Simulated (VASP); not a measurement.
# LiInPt (P-6m2) in VASP: further runs

Runs on LiInPt. Level: r2SCAN. Tasks: single point.

Program: VASP 6.6.1. These are calculated values, not measurements. Logs are shortened: lines on timing, memory, paths and dates and some standing lists are left out, and cuts for length are marked.

### 1 The cell of the first run

Symmetry: P-6m2, No. 187, hexagonal system. Conventional cell: a = 4.287 Å, b = 4.287 Å, c = 2.820 Å, α = 90.00°, β = 90.00°, γ = 120.00°. Li (site symmetry -6m2) has 3 Pt at 2.47 Å and 2 Li at 2.82 Å and 6 In at 2.85 Å within 3.3 Å. Within 3.7 Å of In (site symmetry -6m2) lie 2 In at 2.82 Å and 6 Li at 2.85 Å and 6 Pt at 2.85 Å. Within 3.3 Å of Pt (site symmetry -6m2) lie 3 Li at 2.47 Å and 2 Pt at 2.82 Å and 6 In at 2.85 Å.

### 2 Single point, r2SCAN

POSCAR reads:

```
LiInPt
1.0
    4.2866135619      0.0000000000      0.0000000000
   -2.1433062982      3.7123163387      0.0000000000
    0.0000000000      0.0000000000      2.8198102277
Li In Pt
1 1 1
Direct
    0.0000000000      0.0000000000      0.0000000000
    0.3333333333      0.6666666667      0.5000000000
    0.6666666667      0.3333333333      0.0000000000
```

INCAR.step1 reads:

```
SYSTEM = LiInPt
PREC     = Accurate       ! precision mode
ENCUT    = 520            ! plane-wave cutoff, eV
ISMEAR   = -1             ! smearing method
SIGMA    = 0.1            ! smearing width, eV
LREAL    = .FALSE.        ! projectors in reciprocal space
LASPH    = .TRUE.         ! aspherical terms in the spheres
NELM     = 80             ! most SCF steps
NBANDS   = 20             ! bands
GGA      = PE             ! functional
ALGO     = Normal         ! electronic algorithm
EDIFF    = 1E-4           ! SCF threshold, eV
LWAVE    = .TRUE.         ! write WAVECAR
LCHARG   = .FALSE.        ! write CHGCAR
```

INCAR.step2 reads:

```
SYSTEM = LiInPt
PREC     = Accurate       ! precision mode
ENCUT    = 520            ! plane-wave cutoff, eV
EDIFF    = 1E-6           ! SCF threshold, eV
ISMEAR   = -1             ! smearing method
SIGMA    = 0.1            ! smearing width, eV
LREAL    = .FALSE.        ! projectors in reciprocal space
LASPH    = .TRUE.         ! aspherical terms in the spheres
NELM     = 80             ! most SCF steps
ALGO     = Normal         ! electronic algorithm
ISIF     = 2              ! what is computed and relaxed
LWAVE    = .FALSE.        ! write WAVECAR
LCHARG   = .TRUE.         ! write CHGCAR
METAGGA  = R2SCAN         ! meta-GGA
LMIXTAU  = .TRUE.       
LELF     = .TRUE.         ! ELF
LVHAR    = .TRUE.       
NBANDS   = 20             ! bands
ISTART   = 1
```

KPOINTS reads:

```
regular mesh
0
G
  8 8 10
  0 0 0
```

Potentials or basis: VASP PAW PBE potentials, release 64 (Li_sv, In_d, Pt).

Run with:

```sh
cat potpaw_PBE.64/Li_sv/POTCAR potpaw_PBE.64/In_d/POTCAR potpaw_PBE.64/Pt/POTCAR > POTCAR
cp INCAR.step1 INCAR
mpirun -np 1 vasp_std > vasp.out
cp INCAR.step2 INCAR
mpirun -np 1 vasp_std > vasp.out
```

OUTCAR:

```text
SYSTEM = LiInPt
   PREC = Accurate
   ENCUT = 520
   EDIFF = 1E-6
   ISMEAR = -1
   LREAL = .FALSE.
   LASPH = .TRUE.
   NELM = 80
   ISIF = 2
   METAGGA = R2SCAN
   ISTART = 1

 ion  position               nearest neighbor table
   1  0.000  0.000  0.000-   3 2.47   3 2.47   3 2.47   2 2.85   2 2.85   2 2.85   2 2.85   2 2.85
                             2 2.85
   2  0.333  0.667  0.500-   1 2.85   1 2.85   3 2.85   3 2.85   3 2.85   3 2.85   1 2.85   1 2.85
                             3 2.85   3 2.85   1 2.85   1 2.85
   3  0.667  0.333  0.000-   1 2.47   1 2.47   1 2.47   2 2.85   2 2.85   2 2.85   2 2.85   2 2.85
                             2 2.85

  LATTYP: Found a hexagonal cell.
 ALAT       =     4.2866135619
 C/A-ratio  =     0.6578176892

  Lattice vectors:

 A1 = (   4.2866135619,   0.0000000000,   0.0000000000)
 A2 = (  -2.1433062982,   3.7123163387,   0.0000000000)
 A3 = (   0.0000000000,   0.0000000000,   2.8198102277)

Analysis of symmetry for initial positions (statically):
=====================================================================
 Subroutine PRICEL returns:
 Original cell was already a primitive cell.

 Routine SETGRP: Setting up the symmetry group for a
 hexagonal supercell.

 Subroutine GETGRP returns: Found 12 space group operations
 (whereof 12 operations were pure point group operations)
 out of a pool of 24 trial point group operations.

The static configuration has the point symmetry D_3h.

Analysis of symmetry for dynamics (positions and initial velocities):
=====================================================================
 Subroutine PRICEL returns:
 Original cell was already a primitive cell.

 Routine SETGRP: Setting up the symmetry group for a
 hexagonal supercell.

 Subroutine GETGRP returns: Found 12 space group operations
 (whereof 12 operations were pure point group operations)
 out of a pool of 24 trial point group operations.

The dynamic configuration has the point symmetry D_3h.

 Subroutine INISYM returns: Found 12 space group operations
 (whereof 12 operations are pure point group operations),
 and found     1 'primitive' translations

----------------------------------------------------------------------------------------

                                     Primitive cell

  volume of cell :      44.8724

  direct lattice vectors                    reciprocal lattice vectors
     4.286613562  0.000000000  0.000000000     0.233284383  0.134686767  0.000000000
    -2.143306298  3.712316339  0.000000000     0.000000000  0.269373596  0.000000000
     0.000000000  0.000000000  2.819810228     0.000000000  0.000000000  0.354633794

  length of vectors
     4.286613562  4.286613405  2.819810228     0.269373586  0.269373596  0.354633794

  position of ions in fractional coordinates (direct lattice)
     0.000000000  0.000000000  0.000000000
     0.333333333  0.666666667  0.500000000
     0.666666667  0.333333333  0.000000000

  ion indices of the primitive-cell ions
   primitive index   ion index
                 1           1
                 2           2
                 3           3

----------------------------------------------------------------------------------------

 KPOINTS: regular mesh

Automatic generation of k-mesh.
 Grid dimensions read from file:
 generate k-points for:    8    8   10

 Generating k-lattice:

  Cartesian coordinates                     Fractional coordinates (reciprocal lattice)
     0.029160548  0.016835846  0.000000000     0.125000000  0.000000000  0.000000000
     0.000000000  0.033671699  0.000000000     0.000000000  0.125000000  0.000000000
     0.000000000  0.000000000  0.035463379     0.000000000  0.000000000  0.100000000

  Length of vectors
     0.033671698  0.033671699  0.035463379

  Shift w.r.t. Gamma in fractional coordinates (k-lattice)
     0.000000000  0.000000000  0.000000000

 Subroutine IBZKPT returns following result:
 ===========================================

 Found     60 irreducible k-points:

 Following reciprocal coordinates:
            Coordinates               Weight
  0.000000  0.000000  0.000000      1.000000
  0.125000  0.000000  0.000000      6.000000
  0.250000  0.000000  0.000000      6.000000
  0.375000 -0.000000  0.000000      6.000000
  0.500000  0.000000  0.000000      3.000000
  0.125000  0.125000  0.000000      6.000000
[... 16 lines left out ...]
  0.250000  0.000000  0.200000     12.000000
  0.375000 -0.000000  0.200000     12.000000
 [... further k-points ...]
   k-points           NKPTS =     60   k-points in BZ     NKDIM =     60   number of bands    NBANDS=     20
   number of dos      NEDOS =    301   number of ions     NIONS =      3
   total plane-waves  NPLWV =  24576
   dimension x,y,z NGX =    32 NGY =   32 NGZ =   24
   dimension x,y,z NGXF=    64 NGYF=   64 NGZF=   48
   ions per type =               1   1   1
   NGX,Y,Z   is equivalent  to a cutoff of  12.41, 12.41, 14.15 a.u.
   NGXF,Y,Z  is equivalent  to a cutoff of  24.82, 24.82, 28.30 a.u.
 SYSTEM =  LiInPt
   PREC   = accura    normal or accurate (medium, high low for compatibility)
   ISTART =      1    job   : 0-new  1-cont  2-samecut
   ICHARG =      0    charge: 1-file 2-atom 10-const
   ISPIN  =      1    spin polarized calculation?
   LNONCOLLINEAR =      F non collinear calculations
   LSORBIT =      F    spin-orbit coupling
   LASPH  =      T    aspherical Exc in radial PAW
   ENCUT  =  520.0 eV  38.22 Ry    6.18 a.u.   7.97  7.97  5.24*2*pi/ulx,y,z
   NELM   =     80;   NELMIN=  2; NELMDL=  0     # of ELM steps
   EDIFF  = 0.1E-05   stopping-criterion for ELM
   LREAL  =      F    real-space projection
   EDIFFG = 0.1E-04   stopping-criterion for IOM
   NSW    =      0    number of steps for IOM
   IBRION =     -1    ionic relax: 0-MD 1-quasi-New 2-CG
   NFREE  =      0    steps in history (QN), initial steepest desc. (CG)
   ISIF   =      2    stress and relaxation
   ISYM   =      2    0-nonsym 1-usesym 2-fastsym
   POTIM  = 0.5000    time-step for ionic-motion
   TEBEG  =    0.0;   TEEND  =   0.0 temperature during run
   PSTRESS=    0.0 pullay stress
   NELECT =      26.0000    total number of electrons
   NUPDOWN=      -1.0000    fix difference up-down
   EMIN   =  10.00;   EMAX   =-10.00  energy-range for DOS
   EFERMI =   0.00;   METHOD = LEGACY
   ISMEAR =    -1;   SIGMA  =   0.10  broadening in eV -4-tet -1-fermi 0-gaus
   EFERMI_NEDOS =   21; number of points for ismear=-14 and -15
   IALGO  =     38    algorithm
   IMIX   =      4    mixing-type and parameters
     AMIX     =   0.40;   BMIX     =  1.00
     AMIX_MAG =   1.60;   BMIX_MAG =  1.00
  volume/ion in A,a.u.               =      14.96       100.94
  Fermi-wavevector in a.u.,A,eV,Ry     =   1.364812  2.579121 25.343738  1.862712
  Thomas-Fermi vector in A             =   2.491095
   LORBIT       =      0    0 simple, 1 ext, 2 COOP (PROOUT), +10 PAW based schemes
   METAGGA = R2SCAN    functional components
   LHFCALC =     F    Hartree Fock is set to
   AEXX    =    0.0000 exact exchange contribution
   IVDW    =     0    specifies the selected vdW correction
   LEPSILON=     F    determine dielectric tensor
   LRPA    =     F    only Hartree local field effects (RPA)
 non-spin polarized calculation
  energy-cutoff  :      520.00
  volume of cell :       44.87
 maximum number of plane-waves:      1222
 NGX is ok and might be reduce to    32
   NGX = 15   NGY = 15   NGZ = 11

 number of electron      26.0000017 magnetization

 Free energy of the ion-electron system (eV)
  ---------------------------------------------------
  ext. energy  EPLUGINS =         0.00000000
  ---------------------------------------------------
  free energy    TOTEN  =       -78.19373818 eV

  energy without entropy =      -78.17310102  energy(sigma->0) =      -78.18341960

 E-fermi :   9.2603     XC(G=0): -12.5865

 val. band max:        9.1851478649   @ k =   0.2500   0.2500   0.2000
 cond. band min:       9.2800733382   @ k =   0.2500   0.1250   0.4000
 fundamental gap:      0.0949254733
 Fermi energy:         9.2602546971

 k-point     1 :       0.0000    0.0000    0.0000
  band No.  band energies     occupation
      1     -38.3841      2.00000
      2      -6.6611      2.00000
      3      -6.0041      2.00000
      4      -6.0041      2.00000
      5      -5.7495      2.00000
      6      -5.7495      2.00000
[... 12 lines left out ...]
     19      18.2112      0.00000
     20      25.8171      0.00000

 k-point     2 :       0.1250    0.0000    0.0000
  band No.  band energies     occupation
      1     -38.3840      2.00000
      2      -6.6583      2.00000
      3      -6.0110      2.00000
      4      -5.9978      2.00000
      5      -5.7505      2.00000
      6      -5.7496      2.00000
[... 12 lines left out ...]
     19      18.5227      0.00000
     20      25.4727      0.00000

 k-point     3 :       0.2500    0.0000    0.0000
  band No.  band energies     occupation
      1     -38.3836      2.00000
      2      -6.6516      2.00000
      3      -6.0270      2.00000
      4      -5.9824      2.00000
      5      -5.7530      2.00000
      6      -5.7500      2.00000
[... 12 lines left out ...]
     19      20.0459      0.00000
     20      24.7930      0.00000

 k-point     4 :       0.3750   -0.0000    0.0000
  band No.  band energies     occupation
      1     -38.3832      2.00000
      2      -6.6450      2.00000
      3      -6.0423      2.00000
      4      -5.9670      2.00000
      5      -5.7554      2.00000
      6      -5.7504      2.00000
[... 429 lines left out ...]
 k-point    23 :       0.2500    0.0000    0.2000
  band No.  band energies     occupation
      1     -38.3784      2.00000
      2      -6.2673      2.00000
      3      -5.9980      2.00000
      4      -5.9679      2.00000
      5      -5.9585      2.00000
      6      -5.9469      2.00000
[... 12 lines left out ...]
     19      19.8477      0.00000
     20      22.5307      0.00000

 k-point    24 :       0.3750   -0.0000    0.2000
  band No.  band energies     occupation
      1     -38.3781      2.00000
      2      -6.2597      2.00000
      3      -6.0061      2.00000
      4      -5.9594      2.00000
      5      -5.9526      2.00000
      6      -5.9422      2.00000
[... 12 lines left out ...]
     19      20.2562      0.00000
     20      22.3972      0.00000

 [... further k-points ...]

------------------------ aborting loop because EDIFF is reached ----------------------------------------

  FORCE on cell =-STRESS in cart. coord.  units (eV):
  Direction    XX          YY          ZZ          XY          YZ          ZX
  --------------------------------------------------------------------------------------
  -------------------------------------------------------------------------------------
  Total        2.5765581      2.5765582      2.4847961      0.0000003     -0.0000000     -0.0000000
  in kB       91.9965052     91.9965100     88.7201242      0.0000120     -0.0000000     -0.0000000
  external PRESSURE =      90.9043798 kB  Pullay stress =       0.0000000 kB

 VOLUME and BASIS-vectors are now :
 -----------------------------------------------------------------------------
  energy-cutoff  :      520.00
  volume of cell :       44.87
      direct lattice vectors                 reciprocal lattice vectors
     4.286613562  0.000000000  0.000000000     0.233284383  0.134686767  0.000000000
    -2.143306298  3.712316339  0.000000000     0.000000000  0.269373596  0.000000000
     0.000000000  0.000000000  2.819810228     0.000000000  0.000000000  0.354633794

 POSITION                                       TOTAL-FORCE (eV/Angst)
 -----------------------------------------------------------------------------------
      0.00000      0.00000      0.00000        -0.000000      0.000000      0.000000
      0.00000      2.47488      1.40991        -0.000000      0.000000      0.000000
      2.14331      1.23744      0.00000         0.000000     -0.000000      0.000000
 -----------------------------------------------------------------------------------
    total drift:                               -0.000003      0.000002     -0.000000

  FREE ENERGIE OF THE ION-ELECTRON SYSTEM (eV)
  ---------------------------------------------------
  free  energy   TOTEN  =       -78.1937381819 eV

  energy  without entropy=      -78.1731010196  energy(sigma->0) =      -78.18341960
```

It took 1.7 min on 1 thread of Intel Xeon Platinum 8559C (Emerald Rapids), shared host; peak memory 0.21 GiB.

What came out:

* Free energy: -78.1937 eV
* Band gap on the k mesh: zero (band 13 reaches 13.02 eV, above the bottom of band 14 at 7.32 eV)

Caveat: the cutoff is under 1.25 times the usual one of these potentials, so pressure, stress and relaxed cells hold a basis-set (Pulay) error; the PAW data sets were made with another functional, which shifts forces and pressure a little; spin-orbit coupling is left out, which moves the levels of the heavy elements.

### 3 Single point, r2SCAN

This run uses another cell than the first one, of 15.37 Å³/atom, 1.028 times its volume.

POSCAR reads:

```
LiInPt
1.0
    4.3259424887      0.0000000000      0.0000000000
   -2.1629707572      3.7463761893      0.0000000000
    0.0000000000      0.0000000000      2.8456814914
Li In Pt
1 1 1
Direct
    0.0000000000      0.0000000000      0.0000000000
    0.3333333333      0.6666666667      0.5000000000
    0.6666666667      0.3333333333      0.0000000000
```

INCAR.step1 reads:

```
SYSTEM = LiInPt
PREC = Accurate ; ENCUT = 520
ISMEAR = -1 ; SIGMA = 0.1
LREAL = .FALSE. ; LASPH = .TRUE.
NELM = 100 ; NBANDS = 20
GGA = PE ; ALGO = Normal
EDIFF = 1E-4 ; LWAVE = .TRUE.
LCHARG = .FALSE.
```

INCAR.step2 reads:

```
SYSTEM = LiInPt
PREC = Accurate ; ENCUT = 520
EDIFF = 1E-7 ; ISMEAR = -1
SIGMA = 0.1 ; LREAL = .FALSE.
LASPH = .TRUE. ; NELM = 100
ALGO = Normal ; ISIF = 2
LWAVE = .FALSE. ; LCHARG = .FALSE.
METAGGA = R2SCAN ; LMIXTAU = .TRUE.
NBANDS = 20 ; ISTART = 1
```

KPOINTS reads:

```
Automatic mesh
0
G
  8 8 10
  0 0 0
```

Potentials or basis: VASP PAW PBE potentials, release 64 (Li_sv, In_d, Pt).

Run with:

```sh
cat potpaw_PBE.64/Li_sv/POTCAR potpaw_PBE.64/In_d/POTCAR potpaw_PBE.64/Pt/POTCAR > POTCAR
cp INCAR.step1 INCAR
mpirun -np 1 vasp_std > vasp.out
cp INCAR.step2 INCAR
mpirun -np 1 vasp_std > vasp.out
```

It took 2.2 min on 1 thread of Intel Xeon Platinum 8559C (Emerald Rapids), shared host; peak memory 0.21 GiB.

The run converged. Its results:

| Quantity | Value |
| --- | --- |
| Free energy | -78.2498 eV |
| Band gap on the k mesh | zero (band 13 reaches 12.54 eV, above the bottom of band 14 at 6.98 eV) |

Levels at points of the mesh, in eV from the Fermi level:
| k point | band 9 | band 10 | band 11 | band 12 | band 13 | band 14 | band 15 | band 16 | band 17 | band 18 |
| --- | --- | --- | --- | --- | --- | --- | --- | --- | --- | --- |
| (0.00, 0.00, 0.00) | -4.69 | -4.69 | -1.87 | -1.87 | 2.28 | 2.28 | 3.78 | 5.09 | 5.09 | 7.42 |
| (0.50, 0.00, 0.00) | -4.45 | -3.35 | -3.20 | -2.06 | -1.87 | -1.63 | 4.17 | 10.82 | 11.79 | 12.44 |
| (0.00, 0.00, 0.50) | -4.19 | -4.19 | -3.25 | -3.25 | 0.86 | 5.62 | 5.62 | 7.06 | 7.06 | 7.13 |
| (0.50, 0.00, 0.50) | -4.64 | -2.84 | -2.64 | -1.72 | -0.92 | 1.75 | 2.74 | 4.50 | 5.06 | 6.70 |

Caveat: the cutoff is under 1.25 times the usual one of these potentials, so pressure, stress and relaxed cells hold a basis-set (Pulay) error; the PAW data sets were made with another functional, which shifts forces and pressure a little; spin-orbit coupling is left out, which moves the levels of the heavy elements.

[end of part 1 of 2]
